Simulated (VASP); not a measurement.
# HfTaN2 (R-3m) in VASP: a series of runs

Runs on HfTaN2. Level: PBEsol. Tasks: single point.

Program: VASP 6.6.1. These are calculated values, not measurements. Logs are shortened: lines on timing, memory, paths and dates and some standing lists are left out, and cuts for length are marked.

### 1 The cell of the first run

Symmetry: R-3m, No. 166, trigonal system. Conventional cell: a = 3.214 Å, b = 3.214 Å, c = 15.606 Å, α = 90.00°, β = 90.00°, γ = 120.00°. Within 3.0 Å of Ta (site symmetry -3m) lie 6 N at 2.27 Å. Hf (site symmetry -3m) has 6 N at 2.26 Å within 3.0 Å. Within 3.0 Å of N (site symmetry 3m) lie 3 Hf at 2.26 Å and 3 Ta at 2.27 Å.

### 2 Single point, PBEsol (11.64 Å³/atom)

File INCAR:

```
PREC     = Accurate       # precision mode
ENCUT    = 520            # plane-wave cutoff, eV
EDIFF    = 1E-6           # SCF threshold, eV
ISMEAR   = -1             # smearing method
SIGMA    = 0.05           # smearing width, eV
LREAL    = False          # projectors in reciprocal space
LASPH    = True           # aspherical terms in the spheres
NELM     = 80             # most SCF steps
ALGO     = Normal         # electronic algorithm
ISIF     = 2              # what is computed and relaxed
LWAVE    = False          # write WAVECAR
LCHARG   = True           # write CHGCAR
GGA      = PS             # functional
LELF     = True           # ELF
LVHAR    = True         
NBANDS   = 24             # bands
```

File KPOINTS:

```
regular mesh
0
Gamma
  10 10 10
```

File POSCAR:

```
HfTaN2
1.0
    1.6071909594      0.9279121331      5.2019545844
   -1.6071909594      0.9279121331      5.2019545844
    0.0000000000     -1.8558242661      5.2019545844
Ta Hf N
1 1 2
Direct
    0.5000000000      0.5000000000      0.5000000000
    0.0000000000      0.0000000000      0.0000000000
    0.7497020000      0.7497020000      0.7497020000
    0.2502980000      0.2502980000      0.2502980000
```

Potentials or basis: VASP PAW PBE potentials, release 64 (Ta_pv, Hf_pv, N).

On the command line:

```console
$ cat potpaw_PBE.64/Ta_pv/POTCAR potpaw_PBE.64/Hf_pv/POTCAR potpaw_PBE.64/N/POTCAR > POTCAR
$ mpirun -np 1 vasp_std > vasp.out
```

OUTCAR:

```text
PREC = Accurate
   ENCUT = 520
   EDIFF = 1E-6
   ISMEAR = -1
   LREAL = False
   LASPH = True
   NELM = 80
   ISIF = 2
   GGA = PS

 ion  position               nearest neighbor table
   1  0.500  0.500  0.500-   4 2.27   4 2.27   3 2.27   3 2.27   4 2.27   3 2.27   2 3.20   2 3.20
                             2 3.20   2 3.20   2 3.20   2 3.20
   2  0.000  0.000  0.000-   3 2.26   3 2.26   4 2.26   4 2.26   3 2.26   4 2.26   1 3.20   1 3.20
                             1 3.20   1 3.20   1 3.20   1 3.20
   3  0.750  0.750  0.750-   2 2.26   2 2.26   2 2.26   1 2.27   1 2.27   1 2.27
   4  0.250  0.250  0.250-   2 2.26   2 2.26   2 2.26   1 2.27   1 2.27   1 2.27

  LATTYP: Found a trigonal (rhomboedric) cell.
 ALAT       =     5.5230802280
 COS(alpha) =     0.8306433503

  Lattice vectors:

 A1 = (   1.6071909594,   0.9279121331,   5.2019545844)
 A2 = (  -1.6071909594,   0.9279121331,   5.2019545844)
 A3 = (   0.0000000000,  -1.8558242661,   5.2019545844)

Analysis of symmetry for initial positions (statically):
=====================================================================
 Subroutine PRICEL returns:
 Original cell was already a primitive cell.

 Routine SETGRP: Setting up the symmetry group for a
 trigonal (rhombohedral) supercell.

 Subroutine GETGRP returns: Found 12 space group operations
 (whereof 12 operations were pure point group operations)
 out of a pool of 12 trial point group operations.

The static configuration has the point symmetry D_3d.

Analysis of symmetry for dynamics (positions and initial velocities):
=====================================================================
 Subroutine PRICEL returns:
 Original cell was already a primitive cell.

 Routine SETGRP: Setting up the symmetry group for a
 trigonal (rhombohedral) supercell.

 Subroutine GETGRP returns: Found 12 space group operations
 (whereof 12 operations were pure point group operations)
 out of a pool of 12 trial point group operations.

The dynamic configuration has the point symmetry D_3d.

 Subroutine INISYM returns: Found 12 space group operations
 (whereof 12 operations are pure point group operations),
 and found     1 'primitive' translations

----------------------------------------------------------------------------------------

                                     Primitive cell

  volume of cell :      46.5470

[... 90 lines left out ...]
   ENCUT  =  520.0 eV  38.22 Ry    6.18 a.u.  10.27 10.27 10.27*2*pi/ulx,y,z
   NELM   =     80;   NELMIN=  2; NELMDL= -5     # of ELM steps
   EDIFF  = 0.1E-05   stopping-criterion for ELM
   LREAL  =      F    real-space projection
   EDIFFG = 0.1E-04   stopping-criterion for IOM
   NSW    =      0    number of steps for IOM
   IBRION =     -1    ionic relax: 0-MD 1-quasi-New 2-CG
   NFREE  =      0    steps in history (QN), initial steepest desc. (CG)
   ISIF   =      2    stress and relaxation
   ISYM   =      2    0-nonsym 1-usesym 2-fastsym
   POTIM  = 0.5000    time-step for ionic-motion
   TEBEG  =    0.0;   TEEND  =   0.0 temperature during run
   PSTRESS=    0.0 pullay stress
   NELECT =      31.0000    total number of electrons
   NUPDOWN=      -1.0000    fix difference up-down
   EMIN   =  10.00;   EMAX   =-10.00  energy-range for DOS
   EFERMI =   0.00;   METHOD = LEGACY
   ISMEAR =    -1;   SIGMA  =   0.05  broadening in eV -4-tet -1-fermi 0-gaus
   EFERMI_NEDOS =   21; number of points for ismear=-14 and -15
   IALGO  =     38    algorithm
   IMIX   =      4    mixing-type and parameters
     AMIX     =   0.40;   BMIX     =  1.00
     AMIX_MAG =   1.60;   BMIX_MAG =  1.00
  volume/ion in A,a.u.               =      11.64        78.53
  Fermi-wavevector in a.u.,A,eV,Ry     =   1.429655  2.701657 27.809143  2.043914
  Thomas-Fermi vector in A             =   2.549585
   LORBIT       =      0    0 simple, 1 ext, 2 COOP (PROOUT), +10 PAW based schemes
   GGA     = PS    functional components
   LHFCALC =     F    Hartree Fock is set to
   AEXX    =    0.0000 exact exchange contribution
   IVDW    =     0    specifies the selected vdW correction
   LEPSILON=     F    determine dielectric tensor
   LRPA    =     F    only Hartree local field effects (RPA)
 non-spin polarized calculation
  energy-cutoff  :      520.00
  volume of cell :       46.55
 maximum number of plane-waves:      1269
 NGX is ok and might be reduce to    42
   NGX = 21   NGY = 21   NGZ = 21

 number of electron      31.0000000 magnetization

 Free energy of the ion-electron system (eV)
  ---------------------------------------------------
  ext. energy  EPLUGINS =         0.00000000
  ---------------------------------------------------
  free energy    TOTEN  =       -46.12506262 eV

  energy without entropy =      -46.11217125  energy(sigma->0) =      -46.11861693

 E-fermi :   8.2089     XC(G=0): -12.9716

 val. band max:        8.2045453133   @ k =   0.5000   0.1000   0.0000
 cond. band min:       8.2128140611   @ k =  -0.1000   0.1000   0.1000
 fundamental gap:      0.0082687478
 Fermi energy:         8.2088912390

 k-point     1 :       0.0000    0.0000    0.0000
  band No.  band energies     occupation
      1     -27.6659      2.00000
      2     -27.4023      2.00000
      3     -27.4023      2.00000
      4     -23.5777      2.00000
      5     -23.1754      2.00000
      6     -23.1754      2.00000
[... 637 lines left out ...]
     23      13.2704      0.00000
     24      14.3529      0.00000

 [... further k-points ...]

------------------------ aborting loop because EDIFF is reached ----------------------------------------

  FORCE on cell =-STRESS in cart. coord.  units (eV):
  Direction    XX          YY          ZZ          XY          YZ          ZX
  --------------------------------------------------------------------------------------
  -------------------------------------------------------------------------------------
  Total       -5.5457373     -5.5457373     -5.4426726      0.0000000     -0.0000000      0.0000000
  in kB     -190.8876078   -190.8876078   -187.3400594      0.0000000     -0.0000000      0.0000000
  external PRESSURE =    -189.7050916 kB  Pullay stress =       0.0000000 kB

 VOLUME and BASIS-vectors are now :
 -----------------------------------------------------------------------------
  energy-cutoff  :      520.00
  volume of cell :       46.55
      direct lattice vectors                 reciprocal lattice vectors
     1.607190959  0.927912133  5.201954584     0.311101800  0.179614708  0.064078478
    -1.607190959  0.927912133  5.201954584    -0.311101800  0.179614708  0.064078478
     0.000000000 -1.855824266  5.201954584     0.000000000 -0.359229416  0.064078478

 POSITION                                       TOTAL-FORCE (eV/Angst)
 -----------------------------------------------------------------------------------
      0.00000      0.00000      7.80293         0.000000      0.000000      0.000000
      0.00000      0.00000      0.00000        -0.000000      0.000000      0.000000
      0.00000      0.00000     11.69975        -0.000000      0.000000      0.068971
      0.00000      0.00000      3.90612        -0.000000     -0.000000     -0.068971
 -----------------------------------------------------------------------------------
    total drift:                               -0.000000     -0.000000      0.000000

  FREE ENERGIE OF THE ION-ELECTRON SYSTEM (eV)
  ---------------------------------------------------
  free  energy   TOTEN  =       -46.1250626239 eV

  energy  without entropy=      -46.1121712456  energy(sigma->0) =      -46.11861693
```

Run time: 9.9 min. Hardware: 1 thread of Intel Xeon 8259CL, shared host; peak memory 0.35 GiB.

What came out:

| Property | Result |
| --- | --- |
| Free energy | -46.1251 eV |
| Pressure | -19.0 GPa |
| Largest force | 0.069 eV/Å |
| Band gap on the k mesh | zero (an odd number of electrons rules out a gap without spin polarisation) |

Forces on the atoms (eV/Å):
```
Ta   0.000  0.000  0.000
Hf   0.000  0.000  0.000
N    0.000  0.000  0.069
N    0.000  0.000 -0.069
```

Levels at points of the mesh, in eV from the Fermi level:
```
           k point  band 11  band 12  band 13  band 14  band 15  band 16  band 17  band 18  band 19  band 20
(0.00, 0.00, 0.00)    -6.56    -3.23    -3.23    -3.19    -1.24    -1.24    -1.08     0.93     0.93     1.29
(0.50, 0.00, 0.00)    -6.03    -6.01    -5.52    -5.38    -1.58    -0.75     2.43     2.47     3.69     4.18
(0.50, 0.50, 0.00)    -6.45    -5.86    -4.34    -4.01    -3.96     2.22     2.23     2.78     2.86     3.98
(0.50, 0.50, 0.50)    -5.51    -5.51    -5.24    -5.24    -0.50    -0.13    -0.13     0.36     1.12     1.12
```

Caveat: the cell stands under tension; the PAW data sets were made with another functional, which shifts forces and pressure a little; spin-orbit coupling is left out, which moves the levels of the heavy elements.

### 3 Single point, PBEsol (11.86 Å³/atom)

This run uses another cell than the first one, of 11.86 Å³/atom.

File INCAR:

```
SYSTEM = HfTaN2
PREC     = Accurate       ! precision mode
ENCUT    = 520            ! plane-wave cutoff, eV
EDIFF    = 1E-6           ! SCF threshold, eV
ISMEAR   = -1             ! smearing method
SIGMA    = 0.05           ! smearing width, eV
LREAL    = .FALSE.        ! projectors in reciprocal space
LASPH    = .TRUE.         ! aspherical terms in the spheres
NELM     = 100            ! most SCF steps
ALGO     = Normal         ! electronic algorithm
ISIF     = 2              ! what is computed and relaxed
LWAVE    = .FALSE.        ! write WAVECAR
LCHARG   = .FALSE.        ! write CHGCAR
GGA      = PS             ! functional
NBANDS   = 24             ! bands
```

File KPOINTS:

```
Automatic mesh
0
G
  10 10 10
  0 0 0
```

File POSCAR:

```
HfTaN2
1.0
    1.6174281205      0.9338225608      5.2350889465
   -1.6174281205      0.9338225608      5.2350889465
    0.0000000000     -1.8676451215      5.2350889465
Ta Hf N
1 1 2
Direct
    0.5000000000      0.5000000000      0.5000000000
    0.0000000000      0.0000000000      0.0000000000
    0.7497020000      0.7497020000      0.7497020000
    0.2502980000      0.2502980000      0.2502980000
```

Potentials or basis: VASP PAW PBE potentials, release 64 (Ta_pv, Hf_pv, N).

On the command line:

```console
$ cat potpaw_PBE.64/Ta_pv/POTCAR potpaw_PBE.64/Hf_pv/POTCAR potpaw_PBE.64/N/POTCAR > POTCAR
$ mpirun -np 1 vasp_std > vasp.out
```

OUTCAR:

```text
SYSTEM = HfTaN2
   PREC = Accurate
   ENCUT = 520
   EDIFF = 1E-6
   ISMEAR = -1
   LREAL = .FALSE.
   LASPH = .TRUE.
   NELM = 100
   ISIF = 2
   GGA = PS

 ion  position               nearest neighbor table
   1  0.500  0.500  0.500-   4 2.28   3 2.28   4 2.28   4 2.28   3 2.28   3 2.28   2 3.22   2 3.22
                             2 3.22   2 3.22   2 3.22   2 3.22
   2  0.000  0.000  0.000-   3 2.28   4 2.28   3 2.28   3 2.28   4 2.28   4 2.28   1 3.22   1 3.22
                             1 3.22   1 3.22   1 3.22   1 3.22
[... 851 lines left out ...]
  Direction    XX          YY          ZZ          XY          YZ          ZX
  --------------------------------------------------------------------------------------
  -------------------------------------------------------------------------------------
  Total       -6.9262952     -6.9262952     -6.8297053      0.0000000     -0.0000000      0.0000000
  in kB     -233.9089910   -233.9089910   -230.6470375      0.0000000     -0.0000000      0.0000000
  external PRESSURE =    -232.8216731 kB  Pullay stress =       0.0000000 kB

 VOLUME and BASIS-vectors are now :
 -----------------------------------------------------------------------------
  energy-cutoff  :      520.00
  volume of cell :       47.44
      direct lattice vectors                 reciprocal lattice vectors
     1.617428121  0.933822561  5.235088947     0.309132748  0.178477875  0.063672907
    -1.617428121  0.933822561  5.235088947    -0.309132748  0.178477875  0.063672907
     0.000000000 -1.867645122  5.235088947     0.000000000 -0.356955751  0.063672907

 POSITION                                       TOTAL-FORCE (eV/Angst)
 -----------------------------------------------------------------------------------
      0.00000      0.00000      7.85263        -0.000000     -0.000000     -0.000000
      0.00000      0.00000      0.00000         0.000000     -0.000000     -0.000000
      0.00000      0.00000     11.77427         0.000000      0.000000      0.053315
      0.00000      0.00000      3.93100         0.000000     -0.000000     -0.053315
 -----------------------------------------------------------------------------------
    total drift:                               -0.000000     -0.000000      0.000000

  FREE ENERGIE OF THE ION-ELECTRON SYSTEM (eV)
  ---------------------------------------------------
  free  energy   TOTEN  =       -46.0074286282 eV

  energy  without entropy=      -45.9943050514  energy(sigma->0) =      -46.00086684
```

stdout:

```text
POSCAR found type information on POSCAR TaHfN
 POSCAR found :  3 types and       4 ions
 scaLAPACK will be used
 -----------------------------------------------------------------------------
|                                                                             |
|                                                                             |
|     You enforced a specific xc type in the INCAR file but a different       |
|     I HOPE YOU KNOW WHAT YOU ARE DOING!                                     |
|                                                                             |
 -----------------------------------------------------------------------------

 LDA part: xc-table for (Slater+PW92), standard interpolation
 POSCAR, INCAR and KPOINTS ok, starting setup
 FFT: planning ... GRIDC
 FFT: planning ... GRID_SOFT
 FFT: planning ... GRID
 WAVECAR not read
 entering main loop
```

Run time: 11 min. Hardware: 1 thread of Intel Xeon 8259CL, shared host; peak memory 0.35 GiB.

Results:

```yaml
Free_energy: -46.0074 eV
Pressure: -23.3 GPa
Largest_force: 0.053 eV/Å
Band_gap_on_the_k_mesh: zero (an odd number of electrons rules out a gap without spin polarisation)
```

Forces in eV/Å, atoms in the order of the input:
```
Ta   0.000  0.000  0.000
Hf   0.000  0.000  0.000
N    0.000  0.000  0.053
N    0.000  0.000 -0.053
```

Stress tensor (GPa, compression positive):
```
-23.39   0.00   0.00
  0.00 -23.39   0.00
  0.00   0.00 -23.06
```

Caveat: the cell stands under tension; the PAW data sets were made with another functional, which shifts forces and pressure a little; spin-orbit coupling is left out, which moves the levels of the heavy elements.

### 4 Single point, PBEsol (10.52 Å³/atom)

This run uses another cell than the first one, of 10.52 Å³/atom.

File INCAR:

```
ALGO = Normal
EDIFF = 1E-7
ENCUT = 520
GGA = PS
ISIF = 2
ISMEAR = -1
LASPH = T
LCHARG = F
LREAL = F
LWAVE = F
NBANDS = 24
NELM = 100
PREC = Accurate
SIGMA = 0.05
```

File KPOINTS:

```
k-points
0
Gamma
  10 10 10
```

File POSCAR:

```
HfTaN2
1.0
    1.5539331046      0.8971636963      5.0295762245
   -1.5539331046      0.8971636963      5.0295762245
    0.0000000000     -1.7943273925      5.0295762245
Ta Hf N
1 1 2
Direct
    0.5000000000      0.5000000000      0.5000000000
    0.0000000000      0.0000000000      0.0000000000
    0.7497020000      0.7497020000      0.7497020000
    0.2502980000      0.2502980000      0.2502980000
```

On the command line:

```console
$ cat potpaw_PBE.64/Ta_pv/POTCAR potpaw_PBE.64/Hf_pv/POTCAR potpaw_PBE.64/N/POTCAR > POTCAR
$ mpirun -np 1 vasp_std > vasp.out
```

Wall time 8.1 min (1 thread of Intel Xeon 8259CL, shared host); peak memory 0.33 GiB.

The run converged. Its results:

- Free energy: -46.2649 eV
- Pressure: 11.5 GPa
- Largest force: 0.159 eV/Å
- Band gap on the k mesh: zero (an odd number of electrons rules out a gap without spin polarisation)

Forces in eV/Å, atoms in the order of the input:
```
Ta   0.000  0.000  0.000
Hf   0.000  0.000  0.000
N    0.000  0.000  0.159
N    0.000  0.000 -0.159
```

Stress tensor (GPa, compression positive):
```
11.36  0.00  0.00
 0.00 11.36  0.00
 0.00  0.00 11.85
```

Levels at points of the mesh, in eV from the Fermi level:
| k point | band 11 | band 12 | band 13 | band 14 | band 15 | band 16 | band 17 | band 18 | band 19 | band 20 |
| --- | --- | --- | --- | --- | --- | --- | --- | --- | --- | --- |
| (0.00, 0.00, 0.00) | -7.19 | -3.44 | -3.44 | -3.39 | -1.42 | -1.42 | -1.24 | 1.06 | 1.06 | 2.21 |
| (0.50, 0.00, 0.00) | -6.44 | -6.36 | -5.96 | -5.80 | -1.75 | -0.88 | 2.84 | 2.89 | 4.18 | 4.77 |
| (0.50, 0.50, 0.00) | -7.07 | -5.96 | -4.92 | -4.15 | -4.10 | 2.60 | 2.61 | 3.21 | 3.30 | 4.41 |
| (0.50, 0.50, 0.50) | -6.03 | -6.03 | -5.71 | -5.71 | -0.48 | -0.14 | -0.14 | 0.40 | 1.22 | 1.22 |

Caveat: the cell stands under pressure; the PAW data sets were made with another functional, which shifts forces and pressure a little; spin-orbit coupling is left out, which moves the levels of the heavy elements.

### 5 Overview

| cell | gap on the mesh (eV) | pressure (GPa) | largest force (eV/Å) |
| --- | --- | --- | --- |
| a = 5.523 Å, angles 33.8°, 4 atoms | none | -19.0 | 0.07 |
| a = 5.558 Å, angles 33.8°, 4 atoms | none | -23.3 | 0.05 |
| a = 5.340 Å, angles 33.8°, 4 atoms | none | 11.5 | 0.16 |

Alike in all rows: task single point; level PBEsol; potentials or basis VASP PAW PBE potentials, release 64 (Ta_pv, Hf_pv, N); no spin polarisation; k mesh 10 × 10 × 10; cutoff (eV) 520; smearing fermi-dirac 0.05 eV.

Caveats: the PAW data sets were made with another functional, which shifts forces and pressure a little; spin-orbit coupling is left out, which moves the levels of the heavy elements; the cell stands under tension (at least some runs); the cell stands under pressure (at least some runs).

Total energies depend on the potentials used, so only differences within one code and one set of settings carry meaning.

The gap in the log of VASP goes by the Fermi energy; the results here count the filled bands.